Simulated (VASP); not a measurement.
# Co3Sn2S2: cell size against the level of theory, part 2 of 3

Aim: relax Co3Sn2S2 at several levels and hold each cell against experiment. The start is a cell from a database of measured crystal structures.

VASP 6.6.1, plane waves and PAW; the level of theory is named at each step.

Still holding for the runs below: The k-mesh is coarse for a metal.

So far. Step 2 (Relaxation with LDA): It ends with a largest force of 0.001 eV/Å and a pressure of 0.02 GPa. The volume lies -6.1 % from that of the database's start, which holds the thermal and zero-point expansion of its experiment. LDA is known to overbind. The conventional cell has a = 5.245 and c = 12.868 Å. The moments are lost on the way, which shrinks a magnet's cell; a magnetic solution may have been missed.

### 3. Relaxation with PBEsol

This step: PBEsol, spin-polarised from a ferromagnetic start; plane waves and PAW (Co, Sn_d, S) (VASP 6.6.1).

PBEsol restores the gradient expansion of exchange and is tuned for the cells of solids.

INCAR reads:

```
SYSTEM = Co3Sn2S2
PREC = Accurate
ENCUT = 520
EDIFF = 1E-06
NELM = 100
ISMEAR = -1
SIGMA = 0.05
LREAL = .FALSE.
ALGO = Normal
GGA = PS
NBANDS = 49
ISPIN = 2
MAGMOM = 2 2 2 0 0 0 0
LASPH = .TRUE.
LMAXMIX = 4
LORBIT = 11
LWAVE = .FALSE.
LCHARG = .FALSE.
KPAR = 8
IBRION = 2
NSW = 60
ISIF = 3
EDIFFG = -0.01
```

POSCAR reads:

```
Co3Sn2S2
1.0
    2.6786950000      1.5465452793      4.3758000000
   -2.6786950000      1.5465452793      4.3758000000
    0.0000000000     -3.0930905587      4.3758000000
Co Sn S
3 2 2
Direct
    0.0000000000      0.0000000000      0.5000000000
    0.5000000000      0.0000000000      0.0000000000
    0.0000000000      0.5000000000      0.0000000000
    0.5000000000      0.5000000000      0.5000000000
    0.0000000000      0.0000000000      0.0000000000
    0.2830000000      0.2830000000      0.2830000000
    0.7170000000      0.7170000000      0.7170000000
```

KPOINTS reads:

```
Automatic mesh
0
Gamma
5 5 5
0 0 0
```

Potentials, in the order of the species: Co, Sn_d and S (PBE family, release 64).

The run is started by

```sh
mpirun -np 8 vasp_std
```

Output:

```text
[banner, memory and clock lines left out]
running    8 mpi-ranks, on    1 nodes
 distrk:  each k-point on    1 cores,    8 groups
 distr:  one band on    1 cores,    1 groups

 POSCAR found type information on POSCAR CoSnS
 POSCAR found :  3 types and       7 ions
 [... a notice as in an earlier step ...]

 [... a notice as in an earlier step ...]

 LDA part: xc-table for (Slater+PW92), standard interpolation
 POSCAR, INCAR and KPOINTS ok, starting setup
 FFT: planning ... GRIDC
 FFT: planning ... GRID_SOFT
 FFT: planning ... GRID
 WAVECAR not read
 entering main loop
       N       E                     dE             d eps       ncg     rms          rms(c)
DAV:   1     0.678403589825E+03    0.67840E+03   -0.28712E+04  3892   0.195E+03
DAV:   2     0.688744425913E+02   -0.60953E+03   -0.57414E+03  3724   0.518E+02
DAV:   3    -0.392535155285E+02   -0.10813E+03   -0.10282E+03  3987   0.191E+02
DAV:   4    -0.461284780603E+02   -0.68750E+01   -0.67810E+01  4387   0.502E+01
DAV:   5    -0.463448670680E+02   -0.21639E+00   -0.21617E+00  4680   0.862E+00    0.241E+01
DAV:   6    -0.538709176402E+02   -0.75261E+01   -0.42798E+01  4371   0.773E+01    0.300E+01
DAV:   7    -0.435153821925E+02    0.10356E+02   -0.22799E+01  4400   0.659E+01    0.741E+00
DAV:   8    -0.435593872522E+02   -0.44005E-01   -0.24265E+00  4693   0.881E+00    0.345E+00
DAV:   9    -0.435403942444E+02    0.18993E-01   -0.29320E-01  4541   0.483E+00    0.158E+00
DAV:  10    -0.435399604995E+02    0.43374E-03   -0.25193E-02  4943   0.107E+00    0.854E-01
DAV:  11    -0.435407846627E+02   -0.82416E-03   -0.73406E-03  5381   0.672E-01    0.337E-01
DAV:  12    -0.435412291504E+02   -0.44449E-03   -0.17548E-03  5295   0.297E-01    0.133E-01
DAV:  13    -0.435412642969E+02   -0.35146E-04   -0.22135E-04  4668   0.928E-02    0.645E-02
DAV:  14    -0.435412659737E+02   -0.16768E-05   -0.17312E-05  4815   0.266E-02    0.287E-02
DAV:  15    -0.435412667231E+02   -0.74935E-06   -0.86252E-06  4491   0.223E-02
   1 F= -.43541267E+02 E0= -.43527300E+02  d E =-.435413E+02  mag=     0.9366
 curvature:   0.00 expect dE= 0.000E+00 dE for cont linesearch  0.000E+00
 trial: gam= 0.00000 g(F)=  0.543E-01 g(S)=  0.279E+00 ort = 0.000E+00 (trialstep = 0.100E+01)
 search vector abs. value=  0.334E+00
 bond charge predicted
       N       E                     dE             d eps       ncg     rms          rms(c)
DAV:   1    -0.481048150392E+02   -0.45635E+01   -0.67550E+01  4166   0.822E+01    0.181E+01
DAV:   2    -0.516893150525E+02   -0.35845E+01   -0.32310E+01  4370   0.763E+01    0.222E+01
DAV:   3    -0.437458414721E+02    0.79435E+01   -0.20470E+01  4281   0.637E+01    0.488E+00
DAV:   4    -0.435637993312E+02    0.18204E+00   -0.26695E+00  4596   0.963E+00    0.262E+00
DAV:   5    -0.435191326448E+02    0.44667E-01   -0.13977E-01  4973   0.325E+00    0.153E+00
DAV:   6    -0.435079938089E+02    0.11139E-01   -0.54874E-02  5133   0.120E+00    0.518E-01
DAV:   7    -0.435062589156E+02    0.17349E-02   -0.73705E-03  4186   0.572E-01    0.330E-01
DAV:   8    -0.435056036350E+02    0.65528E-03   -0.21194E-03  4785   0.212E-01    0.155E-01
DAV:   9    -0.435055491264E+02    0.54509E-04   -0.36974E-04  5284   0.127E-01    0.975E-02
DAV:  10    -0.435055538058E+02   -0.46794E-05   -0.16774E-04  4984   0.781E-02    0.464E-02
DAV:  11    -0.435055518847E+02    0.19211E-05   -0.31850E-05  4608   0.552E-02    0.269E-02
DAV:  12    -0.435055532456E+02   -0.13608E-05   -0.10100E-05  4713   0.154E-02    0.116E-02
DAV:  13    -0.435055534481E+02   -0.20252E-06   -0.74999E-07  1993   0.804E-03
   2 F= -.43505553E+02 E0= -.43489378E+02  d E =0.357133E-01  mag=     0.7654
[...]
3 F= -.43621437E+02 E0= -.43606972E+02  d E =-.801700E-01  mag=     0.8933
[...]
4 F= -.43621440E+02 E0= -.43606954E+02  d E =-.801731E-01  mag=     0.8921
[...]
5 F= -.43621730E+02 E0= -.43607195E+02  d E =-.289975E-03  mag=     0.8911
 trial-energy change:   -0.000290  1 .order   -0.000292   -0.000437   -0.000147
 step:   1.3472(harm=  1.3472)  dis= 0.00102  next Energy=   -43.621769 (dE=-0.329E-03)
 bond charge predicted
       N       E                     dE             d eps       ncg     rms          rms(c)
DAV:   1    -0.436220800939E+02   -0.35025E-03   -0.94588E-03  4218   0.583E-01    0.108E-01
DAV:   2    -0.436218925905E+02    0.18750E-03   -0.70204E-04  4464   0.322E-01    0.712E-02
DAV:   3    -0.436218493998E+02    0.43191E-04   -0.36037E-04  4598   0.252E-01    0.716E-02
DAV:   4    -0.436217631641E+02    0.86236E-04   -0.15847E-04  4978   0.141E-01    0.130E-02
DAV:   5    -0.436217631936E+02   -0.29523E-07   -0.24976E-05  4318   0.427E-02    0.624E-03
DAV:   6    -0.436217633740E+02   -0.18044E-06   -0.25698E-06  3067   0.116E-02
   6 F= -.43621763E+02 E0= -.43607202E+02  d E =-.323562E-03  mag=     0.8906
 curvature:  -0.68 expect dE=-0.214E-04 dE for cont linesearch -0.465E-08
 trial: gam=-0.00953 g(F)=  0.398E-06 g(S)=  0.309E-04 ort = 0.184E-05 (trialstep = 0.985E+00)
 search vector abs. value=  0.313E-04
 reached required accuracy - stopping structural energy minimisation
```

Elapsed: 3 min, on 8 MPI ranks of AMD EPYC 7R43, shared host; peak memory 3.1 GiB.

Parts of OUTCAR (step 3):

```text
The static configuration has the point symmetry D_3d.

 Found     19 irreducible k-points:

   NELECT =      67.0000    total number of electrons

 E-fermi :  10.1548

 spin component 1
 k-point     1 :       0.0000    0.0000    0.0000
  band No.  band energies     occupation
    ...
     32       9.1841      1.00000
     33       9.1841      1.00000
     34       9.8305      0.99847
     35      10.1534      0.50654
     36      10.1534      0.50654
     37      10.3513      0.01924
     38      10.8929      0.00000
     39      13.6594      0.00000
     40      13.6594      0.00000
     41      14.0585      0.00000
    ...

 k-point     2 :       0.2000    0.0000    0.0000
  band No.  band energies     occupation
    ...
     31       9.0738      1.00000
     32       9.2229      1.00000
     33       9.2737      1.00000
     34       9.9836      0.96844
     35      10.1476      0.53590
     36      10.3355      0.02622
     37      11.0827      0.00000
     38      11.2862      0.00000
     39      12.9911      0.00000
     40      13.2470      0.00000
    ...

 k-point     3 :       0.4000    0.0000    0.0000
  band No.  band energies     occupation
    ...
     30       8.9946      1.00000
     31       9.1137      1.00000
     32       9.1323      1.00000
     33       9.5902      0.99999
     34      10.0825      0.80910
     35      10.2968      0.05516
     36      10.8704      0.00000
     37      11.1320      0.00000
     38      12.4790      0.00000
     39      12.6616      0.00000
    ...

 k-point     4 :       0.2000    0.2000    0.0000
  band No.  band energies     occupation
    ...
     30       9.0032      1.00000
     31       9.0765      1.00000
     32       9.1970      1.00000
     33       9.2541      1.00000
     34       9.8572      0.99741
     35      10.4844      0.00137
     36      10.7544      0.00001
     37      11.0317      0.00000
     38      11.4614      0.00000
     39      12.5221      0.00000
    ...

  Total        0.0323853      0.0323853      0.0488907      0.0000000     -0.0000000      0.0000000
  in kB        0.4950473      0.4950473      0.7473525      0.0000000     -0.0000000      0.0000000
  external PRESSURE =       0.5791491 kB  Pullay stress =       0.0000000 kB

  energy-cutoff  :      520.00
  volume of cell :      104.81
      direct lattice vectors                 reciprocal lattice vectors
     2.644799008  1.526975419  4.325489948     0.189050283  0.109148232  0.077062561
    -2.644799008  1.526975419  4.325489948    -0.189050283  0.109148232  0.077062561
     0.000000000 -3.053950839  4.325489948     0.000000000 -0.218296463  0.077062561

 POSITION                                       TOTAL-FORCE (eV/Angst)
 -----------------------------------------------------------------------------------
      0.00000     -1.52698      2.16274        -0.000000      0.000000      0.000000
      1.32240     -2.29046      6.48823        -0.000000      0.000000      0.000000
     -1.32240     -2.29046      6.48823         0.000000      0.000000     -0.000000
      0.00000     -0.00000      6.48823        -0.000000      0.000000      0.000000
      0.00000     -3.05395      4.32549         0.000000      0.000000     -0.000000
      0.00000     -0.00000      3.65696         0.000000     -0.000000      0.002030
      0.00000     -0.00000      9.31951        -0.000000      0.000000     -0.002030
 -----------------------------------------------------------------------------------
    total drift:                               -0.000000      0.000000      0.000000

  FREE ENERGIE OF THE ION-ELECTRON SYSTEM (eV)
  ---------------------------------------------------
  free  energy   TOTEN  =       -43.6217633740 eV

  energy  without entropy=      -43.5926411576  energy(sigma->0) =      -43.60720227

 total charge
# of ion       s       p       d       tot
------------------------------------------
    1        0.420   0.575   7.530   8.525
    2        0.420   0.575   7.530   8.525
    3        0.420   0.575   7.530   8.525
    4        1.166   1.083  10.059  12.309
    5        1.162   1.063  10.051  12.276
    6        1.337   2.341   0.000   3.677
    7        1.337   2.341   0.000   3.677
--------------------------------------------------
tot          6.262   8.553  42.699  57.514

 magnetization (x)
# of ion       s       p       d       tot
------------------------------------------
    1       -0.000  -0.005   0.306   0.301
    2       -0.000  -0.005   0.306   0.301
    3       -0.000  -0.005   0.306   0.301
    4        0.014  -0.019  -0.003  -0.008
    5        0.006  -0.016  -0.004  -0.013
    6       -0.000   0.010   0.000   0.010
    7       -0.000   0.010   0.000   0.010
--------------------------------------------------
tot          0.018  -0.030   0.912   0.901

[... 8 parts as in an earlier step ...]

[... 9 further parts left out ...]
```

The magnetic state follows from one typed start and may not be the lowest. The PAW data sets were made with PBE, which is usual practice but a small mismatch for other functionals.

Step by step:

```
step  energy less that of the first step (eV)  largest force (eV/Å)  pressure (GPa)  volume (Å³)
   1                                   0.0000                0.7504           -5.40       108.77
   2                                   0.0357                1.0785            7.49       100.72
   3                                  -0.0802                0.0073           -0.12       104.98
   4                                  -0.0802                0.0242            0.01       104.91
   5                                  -0.0805                0.0096            0.04       104.84
   6                                  -0.0805                0.0020            0.06       104.81
```

```csv
"conventional cell, symmetrised",before,after,change
a (Å),5.357,5.290,-1.3 %
b (Å),5.357,5.290,-1.3 %
c (Å),13.127,12.976,-1.1 %
volume (Å³/atom),15.54,14.97,-3.6 %
```

The atoms that moved most (Å, as changes of fractional coordinates times the final cell):

```csv
atom,dx,dy,dz,length
S7,0.000,0.000,0.015,0.015
S6,0.000,0.000,-0.015,0.015
```

The relaxed structure:

```
Co Sn S
1.0
     2.64480    1.52698    4.32549
    -2.64480    1.52698    4.32549
     0.00000   -3.05395    4.32549
Co Sn S
3 2 2
Direct
  0.00000 0.00000 0.50000
  0.50000 0.00000 0.00000
  0.00000 0.50000 0.00000
  0.50000 0.50000 0.50000
  0.00000 0.00000 0.00000
  0.28181 0.28181 0.28181
  0.71819 0.71819 0.71819
```

This step gave:

| Property | Result |
| --- | --- |
| free energy (TOTEN) | -43.62 eV |
| energy at zero smearing | -43.61 eV |
| Fermi energy | 10.15 eV |
| pressure | 0.05791 GPa |
| moment of the cell, from the last line of the log | 0.8906 μB |
| SCF cycles over all ionic steps | 58 |

Spin moment in the PAW sphere by atom:

```csv
atom,spin moment in the PAW sphere (μB)
Co1,0.301
Co2,0.301
Co3,0.301
Sn4,-0.008
Sn5,-0.013
S6,0.010
S7,0.010
```

It ends at 14.97 Å³/atom, -3.6 % from the start, with 0.06 GPa left. The conventional cell has a = 5.290 and c = 12.976 Å. The largest moment is 0.30 μB.

### 4. Relaxation with r2SCAN

This step: r2SCAN, spin-polarised from a ferromagnetic start; plane waves and PAW (Co, Sn_d, S) (VASP 6.6.1).

r2SCAN adds the kinetic-energy density, costs more than a GGA and is run with LASPH.

Changes to INCAR since step 3:

```diff
@@ -9,3 +9,4 @@
 ALGO = Normal
-GGA = PS
+METAGGA = R2SCAN
+LASPH = .TRUE.
 NBANDS = 49
@@ -13,3 +14,2 @@
 MAGMOM = 2 2 2 0 0 0 0
-LASPH = .TRUE.
 LMAXMIX = 4
```

POSCAR is that of step 3.

KPOINTS is that of step 3.

The run is started by

```sh
mpirun -np 8 vasp_std
```

Output:

```text
[banner, memory and clock lines left out]
running    8 mpi-ranks, on    1 nodes
[...]
[... a notice as in an earlier step ...]

 [... a notice as in an earlier step ...]

 LDA part: xc-table for (None), standard interpolation
 POSCAR, INCAR and KPOINTS ok, starting setup
[...]
entering main loop
       N       E                     dE             d eps       ncg     rms          rms(c)
DAV:   1     0.623840724225E+03    0.62384E+03   -0.29562E+04  3900   0.200E+03
DAV:   2    -0.942641496181E+00   -0.62478E+03   -0.58786E+03  3724   0.531E+02
DAV:   3    -0.113683241622E+03   -0.11274E+03   -0.10733E+03  3931   0.198E+02
DAV:   4    -0.120863454372E+03   -0.71802E+01   -0.70825E+01  4422   0.520E+01
[...]
DAV:  15    -0.107279962308E+03   -0.47161E-04   -0.48763E-05  4703   0.555E-02    0.233E-02
DAV:  16    -0.107279967017E+03   -0.47094E-05   -0.14214E-05  3926   0.284E-02    0.102E-02
DAV:  17    -0.107279967415E+03   -0.39808E-06   -0.14365E-06  2697   0.947E-03
   1 F= -.10727997E+03 E0= -.10726992E+03  d E =-.107280E+03  mag=     1.0011
[... from here on, the cycles between the ionic steps are left out ...]
   2 F= -.10728580E+03 E0= -.10727746E+03  d E =-.583008E-02  mag=     1.0003
   3 F= -.10730845E+03 E0= -.10729917E+03  d E =-.284852E-01  mag=     1.0005
   4 F= -.10731378E+03 E0= -.10730490E+03  d E =-.532399E-02  mag=     1.0006
   5 F= -.10731403E+03 E0= -.10730533E+03  d E =-.557613E-02  mag=     1.0006
   6 F= -.10731406E+03 E0= -.10730532E+03  d E =-.560968E-02  mag=     1.0006
   7 F= -.10731406E+03 E0= -.10730533E+03  d E =-.560662E-02  mag=     1.0006
[...]
reached required accuracy - stopping structural energy minimisation
```

Run time: 11 min. Hardware: 8 MPI ranks; peak memory 3.4 GiB; 89 min of CPU time.

OUTCAR, selected parts (step 4):

```text
  Total       -0.0255755     -0.0255755      0.0570533      0.0000000     -0.0000000     -0.0000000
  in kB       -0.3791656     -0.3791656      0.8458341      0.0000000     -0.0000000     -0.0000000
  external PRESSURE =       0.0291676 kB  Pullay stress =       0.0000000 kB

 POSITION                                       TOTAL-FORCE (eV/Angst)
 -----------------------------------------------------------------------------------
     -0.00000     -1.54830      2.16896         0.000000      0.000000      0.000000
      1.34087      0.77415      2.16896         0.000000      0.000000      0.000000
     -1.34087      0.77415      2.16896        -0.000000      0.000000     -0.000000
     -0.00000     -0.00000      6.50689         0.000000      0.000000      0.000000
      0.00000      0.00000      0.00000         0.000000      0.000000      0.000000
     -0.00000     -0.00000      3.64969        -0.000000     -0.000000      0.005790
     -0.00000     -0.00000      9.36410         0.000000      0.000000     -0.005790
 -----------------------------------------------------------------------------------
    total drift:                                0.000000      0.000000     -0.000000

  FREE ENERGIE OF THE ION-ELECTRON SYSTEM (eV)
  ---------------------------------------------------
  free  energy   TOTEN  =      -107.3140592365 eV

  energy  without entropy=     -107.2966027202  energy(sigma->0) =     -107.30533098

 magnetization (x)
# of ion       s       p       d       tot
------------------------------------------
    1       -0.001  -0.015   0.441   0.426
    2       -0.001  -0.015   0.441   0.426
    3       -0.001  -0.015   0.441   0.426
    4        0.010  -0.045  -0.010  -0.045
    5        0.005  -0.050  -0.010  -0.056
    6       -0.002  -0.009   0.000  -0.011
    7       -0.002  -0.009   0.000  -0.011
--------------------------------------------------
tot          0.009  -0.157   1.304   1.155

[... 2 parts as in an earlier step ...]

[... 2 further parts left out ...]
[key lines of the parts left out:]
E-fermi :   9.6806
```

Step by step:

```csv
step,energy less that of the first step (eV),largest force (eV/Å),pressure (GPa),volume (Å³)
1,0.0000,0.7380,-2.14,108.77
2,-0.0058,0.3670,3.49,105.52
3,-0.0285,0.1845,0.78,107.03
4,-0.0338,0.0397,0.23,107.81
5,-0.0341,0.0160,0.00,108.12
6,-0.0341,0.0010,0.06,108.05
7,-0.0341,0.0058,0.00,108.07
```

```csv
"conventional cell, symmetrised",before,after,change
a (Å),5.357,5.363,+0.1 %
b (Å),5.357,5.363,+0.1 %
c (Å),13.127,13.014,-0.9 %
volume (Å³/atom),15.54,15.44,-0.6 %
```

The atoms that moved most (Å, as changes of fractional coordinates times the final cell):

```csv
atom,dx,dy,dz,length
S7,0.000,0.000,0.033,0.033
S6,0.000,0.000,-0.033,0.033
```

The relaxed structure:

```xyz
7
Lattice="2.6817 1.5483 4.3379 -2.6817 1.5483 4.3379 0.0000 -3.0966 4.3379" Properties=species:S:1:pos:R:3 pbc="T T T"
Co    0.0000   -1.5483    2.1690
Co    1.3409    0.7742    2.1690
Co   -1.3409    0.7742    2.1690
Sn    0.0000    0.0000    6.5069
Sn    0.0000    0.0000    0.0000
S     0.0000    0.0000    3.6497
S     0.0000    0.0000    9.3641
```

Spin moment in the PAW sphere by atom:

| atom | spin moment in the PAW sphere (μB) |
| --- | --- |
| Co1 | 0.426 |
| Co2 | 0.426 |
| Co3 | 0.426 |
| Sn4 | -0.045 |
| Sn5 | -0.056 |
| S6 | -0.011 |
| S7 | -0.011 |

It ends at 15.44 Å³/atom, -0.6 % from the start, with 0.00 GPa left. The conventional cell has a = 5.363 and c = 13.014 Å. The largest moment is 0.43 μB.

(Part 2 of 3 ends here.)

[Lines on the potential files, build, host, timing and source positions are cut from VASP's logs without a mark.]

[Logs are printed without paths, hosts, clocks, repeated set-up lines and the standing remarks that a program may print on its own settings, such as how far it seeks lower states.]

[Hosts, paths, dates, database ids (printed as entryN), source tags and the programs' standing remarks are cut or masked in the printed files.]

[A measured line is paired with the nearest computed mode of its activity, which favours agreement.]

[In band tables of VASP the shares of atoms and orbitals are scaled to a sum of 1 inside the atoms' spheres.]
